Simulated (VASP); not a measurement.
# Na3BiO3 (I-43m) in VASP: electric field gradients with r2SCAN

Aim: the electric field gradients of Na3BiO3 with r2SCAN.

Everything below comes from runs of VASP 6.6.1. Logs are shortened: lines on timing, memory, paths and dates and some standing lists are left out, and cuts for length are marked.

### 1 The cell of the first run

It takes space group I-43m (No. 217, cubic). Conventional cell: a = 9.593 Å, b = 9.593 Å, c = 9.593 Å, α = 90.00°, β = 90.00°, γ = 90.00°. Na (site symmetry m) has 5 O at 2.31 to 2.45 Å and 7 Na at 3.02 to 3.34 Å and 1 Bi at 3.22 Å within 3.4 Å. Bi (site symmetry 3m) has 3 O at 2.08 Å within 2.7 Å. O (site symmetry m) has 1 Bi at 2.08 Å and 5 Na at 2.31 to 2.45 Å within 2.7 Å.

### 2 Electric field gradients, r2SCAN

POSCAR

```
Na3BiO3
1.0
   -4.7963406556      4.7963406556      4.7963406556
    4.7963406556     -4.7963406556      4.7963406556
    4.7963406556      4.7963406556     -4.7963406556
Na Bi O
12 4 12
Direct
    0.2464840100      0.7212087400      0.7212087400
    0.7212087400      0.7212087400      0.2464840100
    0.7212087400      0.2464840100      0.7212087400
    0.0000000000      0.5252752700      0.2787912600
    0.0000000000      0.2787912600      0.5252752700
    0.7535159900      0.4747247300      0.4747247300
    0.4747247300      0.4747247300      0.7535159900
    0.5252752700      0.2787912600      0.0000000000
    0.2787912600      0.0000000000      0.5252752700
    0.5252752700      0.0000000000      0.2787912600
    0.4747247300      0.7535159900      0.4747247300
    0.2787912600      0.5252752700      0.0000000000
    0.0000000000      0.7164362300      0.0000000000
    0.0000000000      0.0000000000      0.7164362300
    0.2835637700      0.2835637700      0.2835637700
    0.7164362300      0.0000000000      0.0000000000
    0.4855904300      0.2564525100      0.4855904300
    0.2564525100      0.4855904300      0.4855904300
    0.4855904300      0.4855904300      0.2564525100
    0.5144095700      0.7708620800      0.0000000000
    0.7708620800      0.0000000000      0.5144095700
    0.5144095700      0.0000000000      0.7708620800
    0.2291379200      0.7435474900      0.2291379200
    0.7708620800      0.5144095700      0.0000000000
    0.0000000000      0.5144095700      0.7708620800
    0.2291379200      0.2291379200      0.7435474900
    0.7435474900      0.2291379200      0.2291379200
    0.0000000000      0.7708620800      0.5144095700
```

INCAR.step1

```
SYSTEM = Na3BiO3
PREC = Accurate
ENCUT = 970
ISMEAR = -1
SIGMA = 0.02
LREAL = Auto
LASPH = .True.
NELM = 120
NBANDS = 140
GGA = PE
ALGO = Normal
EDIFF = 1E-5
LWAVE = .True.
LCHARG = .False.
GGA_COMPAT = .False.
```

INCAR.step2

```
SYSTEM = Na3BiO3
PREC = Accurate
ENCUT = 970
EDIFF = 1E-7
ISMEAR = -1
SIGMA = 0.02
LREAL = Auto
LASPH = .True.
NELM = 120
ALGO = Normal
ISIF = 2
LWAVE = .False.
LCHARG = .False.
METAGGA = R2SCAN
LMIXTAU = .True.
LEFG = .True.
NBANDS = 140
ISTART = 1
GGA_COMPAT = .False.
```

KPOINTS

```
regular mesh
0
Gamma
  4 4 4
  0 0 0
```

Potentials or basis: VASP PAW PBE potentials, release 64 (Na_sv, Bi_d, O).

Launch:

```bash
$ cat potpaw_PBE.64/Na_sv/POTCAR potpaw_PBE.64/Bi_d/POTCAR potpaw_PBE.64/O/POTCAR > POTCAR
$ cp INCAR.step1 INCAR
$ mpirun -np 1 vasp_std > vasp.out
$ cp INCAR.step2 INCAR
$ mpirun -np 1 vasp_std > vasp.out
```

OUTCAR:

```text
SYSTEM = Na3BiO3
   PREC = Accurate
   ENCUT = 970
   EDIFF = 1E-7
   ISMEAR = -1
   LREAL = Auto
   LASPH = .True.
   NELM = 120
   ISIF = 2
   METAGGA = R2SCAN
   ISTART = 1

 ion  position               nearest neighbor table
   1  0.246  0.721  0.721-
   2  0.721  0.721  0.246-
   3  0.721  0.246  0.721-
   4  0.000  0.525  0.279-
   5  0.000  0.279  0.525-
   6  0.754  0.475  0.475-
   7  0.475  0.475  0.754-
   8  0.525  0.279  0.000-
   9  0.279  0.000  0.525-
  10  0.525  0.000  0.279-
  11  0.475  0.754  0.475-
  12  0.279  0.525  0.000-
  13  0.000  0.716  0.000-  23 2.08  24 2.08  25 2.08  15 3.85  14 3.85  16 3.85
  14  0.000  0.000  0.716-  21 2.08  26 2.08  28 2.08  15 3.85  13 3.85  16 3.85
  15  0.284  0.284  0.284-  17 2.08  18 2.08  19 2.08  14 3.85  13 3.85  16 3.85
  16  0.716  0.000  0.000-  20 2.08  22 2.08  27 2.08  15 3.85  13 3.85  14 3.85
  17  0.486  0.256  0.486-  15 2.08
  18  0.256  0.486  0.486-  15 2.08
  19  0.486  0.486  0.256-  15 2.08
  20  0.514  0.771  0.000-  16 2.08
  21  0.771  0.000  0.514-  14 2.08
  22  0.514  0.000  0.771-  16 2.08
  23  0.229  0.744  0.229-  13 2.08
  24  0.771  0.514  0.000-  13 2.08
  25  0.000  0.514  0.771-  13 2.08
  26  0.229  0.229  0.744-  14 2.08
  27  0.744  0.229  0.229-  16 2.08
  28  0.000  0.771  0.514-  14 2.08

  LATTYP: Found a body centered cubic cell.
 ALAT       =     9.5926813112

  Lattice vectors:

 A1 = (  -4.7963406556,   4.7963406556,   4.7963406556)
 A2 = (   4.7963406556,  -4.7963406556,   4.7963406556)
 A3 = (   4.7963406556,   4.7963406556,  -4.7963406556)

Analysis of symmetry for initial positions (statically):
=====================================================================
 Subroutine PRICEL returns:
 Original cell was already a primitive cell.

 Routine SETGRP: Setting up the symmetry group for a
 body centered cubic supercell.

 Subroutine GETGRP returns: Found 24 space group operations
 (whereof 24 operations were pure point group operations)
 out of a pool of 48 trial point group operations.

The static configuration has the point symmetry T_d .

Analysis of symmetry for dynamics (positions and initial velocities):
=====================================================================
 Subroutine PRICEL returns:
 Original cell was already a primitive cell.

 Routine SETGRP: Setting up the symmetry group for a
 body centered cubic supercell.

 Subroutine GETGRP returns: Found 24 space group operations
 (whereof 24 operations were pure point group operations)
 out of a pool of 48 trial point group operations.

The dynamic configuration has the point symmetry T_d .

 Subroutine INISYM returns: Found 24 space group operations
 (whereof 24 operations are pure point group operations),
 and found     1 'primitive' translations

----------------------------------------------------------------------------------------

                                     Primitive cell

  volume of cell :     441.3570

  direct lattice vectors                    reciprocal lattice vectors
    -4.796340656  4.796340656  4.796340656     0.000000000  0.104246140  0.104246140
     4.796340656 -4.796340656  4.796340656     0.104246140  0.000000000  0.104246140
     4.796340656  4.796340656 -4.796340656     0.104246140  0.104246140  0.000000000

  length of vectors
     8.307505706  8.307505706  8.307505706     0.147426305  0.147426305  0.147426305

  position of ions in fractional coordinates (direct lattice)
     0.246484010  0.721208740  0.721208740
     0.721208740  0.721208740  0.246484010
     0.721208740  0.246484010  0.721208740
     0.000000000  0.525275270  0.278791260
[... 109 lines left out ...]
   NELM   =    120;   NELMIN=  2; NELMDL=  0     # of ELM steps
   EDIFF  = 0.1E-06   stopping-criterion for ELM
   LREAL  =      T    real-space projection
   EDIFFG = 0.1E-05   stopping-criterion for IOM
   NSW    =      0    number of steps for IOM
   IBRION =     -1    ionic relax: 0-MD 1-quasi-New 2-CG
   NFREE  =      0    steps in history (QN), initial steepest desc. (CG)
   ISIF   =      2    stress and relaxation
   ISYM   =      2    0-nonsym 1-usesym 2-fastsym
   POTIM  = 0.5000    time-step for ionic-motion
   TEBEG  =    0.0;   TEEND  =   0.0 temperature during run
   PSTRESS=    0.0 pullay stress
   NELECT =     240.0000    total number of electrons
   NUPDOWN=      -1.0000    fix difference up-down
   EMIN   =  10.00;   EMAX   =-10.00  energy-range for DOS
   EFERMI =   0.00;   METHOD = LEGACY
   ISMEAR =    -1;   SIGMA  =   0.02  broadening in eV -4-tet -1-fermi 0-gaus
   EFERMI_NEDOS =   21; number of points for ismear=-14 and -15
   IALGO  =     38    algorithm
   IMIX   =      4    mixing-type and parameters
     AMIX     =   0.40;   BMIX     =  1.00
     AMIX_MAG =   1.60;   BMIX_MAG =  1.00
  volume/ion in A,a.u.               =      15.76       106.37
  Fermi-wavevector in a.u.,A,eV,Ry     =   1.336232  2.525112 24.293422  1.785516
  Thomas-Fermi vector in A             =   2.464875
   LORBIT       =      0    0 simple, 1 ext, 2 COOP (PROOUT), +10 PAW based schemes
   METAGGA = R2SCAN    functional components
   LHFCALC =     F    Hartree Fock is set to
   AEXX    =    0.0000 exact exchange contribution
   IVDW    =     0    specifies the selected vdW correction
   LEPSILON=     F    determine dielectric tensor
   LRPA    =     F    only Hartree local field effects (RPA)
 non-spin polarized calculation
  energy-cutoff  :      970.00
  volume of cell :      441.36
 maximum number of plane-waves:     30440
   NGX = 43   NGY = 43   NGZ = 43

 number of electron     239.9999991 magnetization

 Free energy of the ion-electron system (eV)
  ---------------------------------------------------
  ext. energy  EPLUGINS =         0.00000000
  ---------------------------------------------------
  free energy    TOTEN  =      -392.48321061 eV

  energy without entropy =     -392.48321061  energy(sigma->0) =     -392.48321061

 E-fermi :   2.3172     XC(G=0):  -9.6671

 val. band max:        1.8625106041   @ k =   0.0000   0.0000   0.0000
 cond. band min:       5.2173009364   @ k =   0.5000   0.5000   0.5000
 fundamental gap:      3.3547903323
 Fermi energy:         2.3171928570

 k-point     1 :       0.0000    0.0000    0.0000
  band No.  band energies     occupation
      1     -49.7949      2.00000
      2     -49.7880      2.00000
      3     -49.7880      2.00000
      4     -49.7859      2.00000
      5     -49.7859      2.00000
      6     -49.7859      2.00000
[... 1069 lines left out ...]
    131       8.4297      0.00000
    132       8.4297      0.00000
 [bands above 132 left out]

------------------------ aborting loop because EDIFF is reached ----------------------------------------

  FORCE on cell =-STRESS in cart. coord.  units (eV):
  Direction    XX          YY          ZZ          XY          YZ          ZX
  --------------------------------------------------------------------------------------
  -------------------------------------------------------------------------------------
  Total       -1.2857485     -1.2857485     -1.2857485     -0.0000000      0.0000000     -0.0000000
  in kB       -4.6674164     -4.6674164     -4.6674164     -0.0000000      0.0000000     -0.0000000
  external PRESSURE =      -4.6674164 kB  Pullay stress =       0.0000000 kB

 VOLUME and BASIS-vectors are now :
 -----------------------------------------------------------------------------
  energy-cutoff  :      970.00
  volume of cell :      441.36
      direct lattice vectors                 reciprocal lattice vectors
    -4.796340656  4.796340656  4.796340656     0.000000000  0.104246140  0.104246140
     4.796340656 -4.796340656  4.796340656     0.104246140  0.000000000  0.104246140
     4.796340656  4.796340656 -4.796340656     0.104246140  0.104246140  0.000000000

 POSITION                                       TOTAL-FORCE (eV/Angst)
 -----------------------------------------------------------------------------------
      5.73610      1.18222      1.18222        -0.007700     -0.014405     -0.014405
      1.18222      1.18222      5.73610        -0.014405     -0.014405     -0.007700
      1.18222      5.73610      1.18222        -0.014405     -0.007700     -0.014405
      3.85658     -1.18222      1.18222         0.007700      0.014405     -0.014405
      3.85658      1.18222     -1.18222         0.007700     -0.014405      0.014405
      0.93976      3.61412      3.61412        -0.007700      0.014405      0.014405
[... 20 lines left out ...]
     -1.36826      3.56631      3.56631        -0.177975     -0.020844     -0.020844
      6.16460     -1.23003      1.23003         0.177975     -0.020844      0.020844
 -----------------------------------------------------------------------------------
    total drift:                                0.000002      0.000002      0.000003

  FREE ENERGIE OF THE ION-ELECTRON SYSTEM (eV)
  ---------------------------------------------------
  free  energy   TOTEN  =      -392.4832106112 eV

  energy  without entropy=     -392.4832106111  energy(sigma->0) =     -392.48321061

 Electric field gradients (V/A^2)
---------------------------------------------------------------------
 ion       V_xx      V_yy      V_zz      V_xy      V_xz      V_yz
---------------------------------------------------------------------
   1      11.430    -5.715    -5.715     2.044     2.044    -1.855
   2      -5.715    -5.715    11.430    -1.855     2.044     2.044
   3      -5.715    11.430    -5.715     2.044    -1.855     2.044
   4      11.426    -5.713    -5.714     2.046    -2.035     1.863
   5      11.426    -5.714    -5.713    -2.035     2.046     1.863
   6      11.429    -5.715    -5.715    -2.039    -2.039    -1.856
[... 20 lines left out ...]
  27      82.965   -41.483   -41.483     5.465     5.465     1.186
  28      82.966   -41.483   -41.483    -5.465     5.465    -1.187
---------------------------------------------------------------------

 Electric field gradients after diagonalization (V/A^2)
 (convention: |V_zz| > |V_xx| > |V_yy|)
----------------------------------------------------------------------
 ion       V_xx      V_yy      V_zz     asymmetry (V_yy - V_xx)/ V_zz
----------------------------------------------------------------------
   1      -8.000    -3.861    11.860       0.349
   2      -8.000    -3.861    11.860       0.349
   3      -8.000    -3.861    11.860       0.349
   4      -8.005    -3.850    11.855       0.350
   5      -8.005    -3.850    11.855       0.350
   6      -7.999    -3.858    11.857       0.349
[... 20 lines left out ...]
  27     -42.668   -40.780    83.448       0.023
  28     -42.670   -40.779    83.449       0.023
----------------------------------------------------------------------

           NMR quadrupolar parameters

 Cq : quadrupolar parameter    Cq=e*Q*V_zz/h
 eta: asymmetry parameters     (V_yy - V_xx)/ V_zz
 Q  : nuclear electric quadrupole moment in mb (millibarn)
----------------------------------------------------------------------
 ion       Cq(MHz)       eta       Q (mb)
----------------------------------------------------------------------
   1       0.029       0.349       1.000
   2       0.029       0.349       1.000
   3       0.029       0.349       1.000
   4       0.029       0.350       1.000
   5       0.029       0.350       1.000
   6       0.029       0.349       1.000
[... 20 lines left out ...]
  27       0.202       0.023       1.000
  28       0.202       0.023       1.000
----------------------------------------------------------------------
```

It took 2.5 h on 1 thread of Intel Xeon Platinum 8488C (Sapphire Rapids), shared host; peak memory 1.8 GiB.

What came out:

```yaml
Free_energy: -392.4832 eV
Pressure: -0.5 GPa
Largest_force: 0.237 eV/Å
Band_gap_on_the_k_mesh: 3.35 eV (least direct gap 3.42 eV)
Largest_electric_field_gradient_by_atom: Na +11.9; Bi -427.8; O +83.4 V/Å²
```

Forces on the atoms (eV/Å):
```
Na  -0.008 -0.014 -0.014
Na  -0.014 -0.014 -0.008
Na  -0.014 -0.008 -0.014
Na   0.008  0.014 -0.014
Na   0.008 -0.014  0.014
Na  -0.008  0.014  0.014
Na   0.014  0.014 -0.008
Na   0.014 -0.014  0.008
Na  -0.014  0.008  0.014
Na   0.014  0.008 -0.014
Na   0.014 -0.008  0.014
Na  -0.014  0.014  0.008
Bi  -0.137  0.137 -0.137
Bi  -0.137 -0.137  0.137
Bi   0.137  0.137  0.137
Bi   0.137 -0.137 -0.137
O    0.021 -0.178  0.021
O   -0.178  0.021  0.021
O    0.021  0.021 -0.178
O    0.021 -0.021  0.178
O   -0.021  0.178  0.021
O    0.021  0.178 -0.021
O   -0.021 -0.178 -0.021
O   -0.021  0.021  0.178
O    0.178  0.021 -0.021
O   -0.021 -0.021 -0.178
O   -0.178 -0.021 -0.021
O    0.178 -0.021  0.021
```

Levels at points of the mesh, in eV from the valence-band top:
| k point | band 117 | band 118 | band 119 | band 120 | band 121 | band 122 | band 123 | band 124 |
| --- | --- | --- | --- | --- | --- | --- | --- | --- |
| (0.00, 0.00, 0.00) | -0.43 | 0.00 | 0.00 | 0.00 | 3.55 | 3.57 | 3.57 | 3.57 |
| (0.50, 0.00, 0.00) | -0.45 | -0.18 | -0.09 | -0.02 | 3.40 | 3.42 | 3.47 | 4.35 |
| (0.50, 0.50, 0.50) | -0.54 | -0.07 | -0.07 | -0.07 | 3.35 | 3.35 | 3.35 | 4.16 |

Electric field gradients, principal values (V/Å²):
```csv
atom,least,middle,greatest (by size)
1 Na,-3.861,-8.000,11.860
2 Na,-3.861,-8.000,11.860
3 Na,-3.861,-8.000,11.860
4 Na,-3.850,-8.005,11.855
5 Na,-3.850,-8.005,11.855
6 Na,-3.858,-7.999,11.857
7 Na,-3.858,-7.999,11.857
8 Na,-3.850,-8.005,11.855
9 Na,-3.850,-8.005,11.855
10 Na,-3.850,-8.005,11.855
11 Na,-3.858,-7.999,11.857
12 Na,-3.850,-8.005,11.855
13 Bi,213.923,213.924,-427.847
14 Bi,213.923,213.924,-427.847
15 Bi,213.923,213.923,-427.846
16 Bi,213.923,213.924,-427.847
17 O,-40.780,-42.668,83.448
18 O,-40.780,-42.668,83.448
19 O,-40.780,-42.668,83.448
20 O,-40.779,-42.670,83.449
21 O,-40.779,-42.670,83.449
22 O,-40.779,-42.670,83.449
23 O,-40.780,-42.668,83.448
24 O,-40.779,-42.670,83.449
25 O,-40.779,-42.670,83.449
26 O,-40.780,-42.668,83.448
27 O,-40.780,-42.668,83.448
28 O,-40.779,-42.670,83.449
```

Caveat: without QUAD_EFG the Cq values of the log hold for a quadrupole moment of 1 mb, not for the nuclei; the PAW data sets were made with another functional, which shifts forces and pressure a little; spin-orbit coupling is left out, which moves the levels of the heavy elements.
